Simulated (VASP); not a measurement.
# TiSe2: exact exchange and RPA correlation, part 2 of 2

How do cheaper functionals compare with the RPA for TiSe2, and at what cost? The scan starts from a database cell, scaled to the smallest volume of the series. The cell is of the CdI2 type, one of the forms listed for this formula. The start is a cell from a database of measured crystal structures.

VASP 6.6.1, plane waves and PAW; the level of theory is named at each step.

Still holding for the runs below: This run has no spin polarisation, although Ti can carry a moment.

So far. Step 24 (Orbitals for comparison: HSE06, volume ratio 1.03): The run ends at a pressure of -1.16 GPa, with forces up to 0.14 eV/Å. Step 25 (Comparison: HSE06, volume ratio 1.03): Its energy is -8.0807 eV an atom, on a zero of its own.

### 26. Orbitals, volume ratio 1.07

This step: PBE, no spin polarisation; plane waves and PAW (Se_GW, Ti_sv_GW) (VASP 6.6.1).

The same chain follows at a volume ratio of 1.07.

File INCAR:

```
SYSTEM = TiSe2
PREC = Accurate
ENCUT = 430
EDIFF = 1E-08
NELM = 100
ISMEAR = 0
SIGMA = 0.05
LREAL = .FALSE.
ALGO = Normal
GGA = PE
NBANDS = 18
LORBIT = 11
LWAVE = .TRUE.
LCHARG = .FALSE.
KPAR = 4
```

File POSCAR:

```
TiSe2
1.0
    3.6166530546      0.0000000000      0.0000000000
   -1.8083265273      3.1321134220      0.0000000000
    0.0000000000      0.0000000000      6.1409459671
Se Ti
2 1
Direct
    0.6666666667      0.3333333333      0.7448000000
    0.3333333333      0.6666666667      0.2552000000
    0.0000000000      0.0000000000      0.0000000000
```

File KPOINTS:

```
Automatic mesh
0
Gamma
5 5 3
0 0 0
```

PAW data sets: Se_GW and Ti_sv_GW (PBE family, release 64).

Launch:

```sh
$ mpirun -np 4 vasp_std
```

Wall time 3.4 s (4 MPI ranks of Intel Xeon 6975P-C (Granite Rapids), shared host); peak memory 0.65 GiB.

The run ends at a pressure of -3.82 GPa, with forces up to 0.48 eV/Å.

### 27. Exact exchange, volume ratio 1.07

This step: Hartree-Fock energy on PBE orbitals, no spin polarisation; plane waves and PAW (Se_GW, Ti_sv_GW) (VASP 6.6.1).

File INCAR:

```
SYSTEM = TiSe2
PREC = Accurate
ENCUT = 430
ISMEAR = 0
SIGMA = 0.05
LREAL = .FALSE.
GGA = PE
NBANDS = 18
ALGO = Eigenval
NELM = 1
LHFCALC = .TRUE.
AEXX = 1
ALDAC = 0
AGGAC = 0
PRECFOCK = Normal
LWAVE = .FALSE.
LCHARG = .FALSE.
```

POSCAR is that of step 26.

KPOINTS is that of step 26.

The run starts from files that an earlier step left in the folder.

Launch:

```sh
$ mpirun -np 4 vasp_std
```

Wall time 38 s (4 MPI ranks); peak memory 0.51 GiB.

The Hartree-Fock energy on these orbitals is -12.8673 eV an atom.

### 28. Empty bands, volume ratio 1.07

This step: PBE, no spin polarisation; plane waves and PAW (Se_GW, Ti_sv_GW) (VASP 6.6.1).

File INCAR:

```
SYSTEM = TiSe2
PREC = Accurate
ENCUT = 430
ISMEAR = 0
SIGMA = 0.05
LREAL = .FALSE.
GGA = PE
NBANDS = 1368
ALGO = Exact
NELM = 1
LWAVE = .TRUE.
LCHARG = .FALSE.
```

POSCAR is that of step 27.

KPOINTS is that of step 27.

Launch:

```sh
$ mpirun -np 4 vasp_std
```

Elapsed: 17 s, on 4 MPI ranks; peak memory 1.5 GiB.

WAVECAR now holds 1368 bands for 24 electrons.

### 29. RPA correlation, volume ratio 1.07

This step: RPA correlation on PBE orbitals, no spin polarisation; plane waves and PAW (Se_GW, Ti_sv_GW) (VASP 6.6.1).

File INCAR:

```
SYSTEM = TiSe2
PREC = Accurate
ENCUT = 430
ISMEAR = 0
SIGMA = 0.05
LREAL = .FALSE.
GGA = PE
NBANDS = 1368
ALGO = ACFDT
ENCUTGW = 200
NOMEGA = 16
PRECFOCK = Fast
LWAVE = .FALSE.
LCHARG = .FALSE.
```

POSCAR is that of step 28.

KPOINTS is that of step 28.

Launch:

```sh
$ mpirun -np 4 vasp_std
```

Elapsed: 38 min, on 4 MPI ranks; peak memory 3.4 GiB; 2.5 h of CPU time.

Extrapolated by the program to an infinite response cutoff, the correlation energy is -13.308 eV an atom, +16 meV against the point before.

### 30. Orbitals for comparison: HSE06, volume ratio 1.07

This step: PBE, no spin polarisation; plane waves and PAW (Se_GW, Ti_sv_GW) (VASP 6.6.1).

File INCAR:

```
SYSTEM = TiSe2
PREC = Accurate
ENCUT = 430
EDIFF = 1E-05
NELM = 100
ISMEAR = 0
SIGMA = 0.05
LREAL = .FALSE.
ALGO = Normal
GGA = PE
NBANDS = 18
LORBIT = 11
LWAVE = .TRUE.
LCHARG = .FALSE.
KPAR = 4
```

POSCAR is that of step 29.

KPOINTS is that of step 29.

Launch:

```sh
$ mpirun -np 4 vasp_std
```

Run time: 2.8 s. Hardware: 4 MPI ranks; peak memory 0.64 GiB; 8.9 s of CPU time.

The run ends at a pressure of -3.84 GPa, with forces up to 0.48 eV/Å.

### 31. Comparison: HSE06, volume ratio 1.07

This step: HSE06, no spin polarisation; plane waves and PAW (Se_GW, Ti_sv_GW) (VASP 6.6.1).

File INCAR:

```
SYSTEM = TiSe2
PREC = Accurate
ENCUT = 430
EDIFF = 1E-06
NELM = 100
ISMEAR = 0
SIGMA = 0.05
LREAL = .FALSE.
ALGO = Normal
LHFCALC = .TRUE.
AEXX = 0.25
GGA = PE
HFSCREEN = 0.2
LASPH = .TRUE.
NBANDS = 18
PRECFOCK = Fast
LWAVE = .FALSE.
LCHARG = .FALSE.
KPAR = 4
```

POSCAR is that of step 30.

KPOINTS is that of step 30.

The run starts from files that an earlier step left in the folder.

Launch:

```sh
$ mpirun -np 4 vasp_std
```

Run time: 1.7 min. Hardware: 4 MPI ranks; peak memory 1.1 GiB; 6.7 min of CPU time.

Its energy is -8.0621 eV an atom, on a zero of its own.

### 32. Summary

This step: exact exchange and RPA correlation on PBE orbitals, beside HSE06; plane waves and PAW (VASP 6.6.1).

This step runs nothing: it gathers the runs above.

This step gave:

```yaml
equilibrium_volume_exx_rpa: 21.55 Å³/atom
bulk_modulus: 86.39 GPa
```

Table of energy above the lowest point by volume; values in meV/atom:

```csv
volume (Å³/atom),PBE,EXX,EXX+RPA,HSE06
20.37,35.3,63.4,19.5,23.3
21.02,11.9,27.5,3.83,6.38
21.67,0.716,7.14,0,0
22.32,0,0,7.07,4.08
23.19,12.8,5.68,28.9,22.7
```

Cost is wall time times ranks on a shared host; the EXX and RPA rows hold the orbitals run too, the hybrid row not its starting run, and runs of a few seconds are mostly start-up. Fits of the equation of state:

| level | V0 (Å³/atom) | B0 (GPa) | fit error (meV/atom) | minimum inside the series | cost a point (core minutes) |
| --- | --- | --- | --- | --- | --- |
| PBE | 22.04 | 79.98 | 0.004858 | yes | 0.23 |
| EXX | 22.44 | 83.26 | 0.07485 | yes | 2.78 |
| EXX+RPA | 21.55 | 86.39 | 0.1228 | yes | 134.3 |
| HSE06 | 21.73 | 80.63 | 0.1047 | yes | 7.69 |

### 33. Summary of results

* PBE: V0 22.04 Å³/atom, B0 80.0 GPa
* EXX: V0 22.44 Å³/atom, B0 83.3 GPa
* EXX+RPA: V0 21.55 Å³/atom, B0 86.4 GPa
* HSE06: V0 21.73 Å³/atom, B0 80.6 GPa

What this shows: Exact exchange with RPA correlation puts the minimum at 21.55 Å³ an atom, with a bulk modulus of 86.4 GPa. PBE puts the volume 2.3 % above EXX+RPA, at roughly 1/584 of its cost. HSE06 puts the volume 0.86 % above EXX+RPA, at roughly 1/17 of its cost. Correlation shrinks the exact-exchange volume by 4.0 %. Mesh, ENCUT and response cutoff weren't varied, and the extrapolation in the response cutoff changes with the volume, so small differences in volume between the levels aren't resolved. Exact exchange and correlation are taken on one coarse mesh and aren't self-consistent; the correlation energy is extrapolated in the response cutoff by the program, which at the first volume adds -1298 meV an atom to the value at the highest cutoff and varies with the volume; a small fit error says nothing about that part. NBANDS follows the largest plane-wave count of any k point, which rises in steps with the volume. The cheaper functionals share the mesh, and the fits are third-order Birch-Murnaghan curves. The atoms weren't relaxed and carry forces of up to 0.82 eV/Å at PBE in the first static run, so the numbers belong to the given coordinates, and a relaxation would change them.

[Lines on the potential files, build, host, timing and source positions are cut from VASP's logs without a mark.]

[Logs are printed without paths, hosts, clocks, repeated set-up lines and the standing remarks that a program may print on its own settings, such as how far it seeks lower states.]

[Hosts, paths, dates, database ids (printed as entryN), source tags and the programs' standing remarks are cut or masked in the printed files.]

[Pressures printed for these runs are not shown converged in the cutoff: they can be off by several GPa and have the wrong sign.]
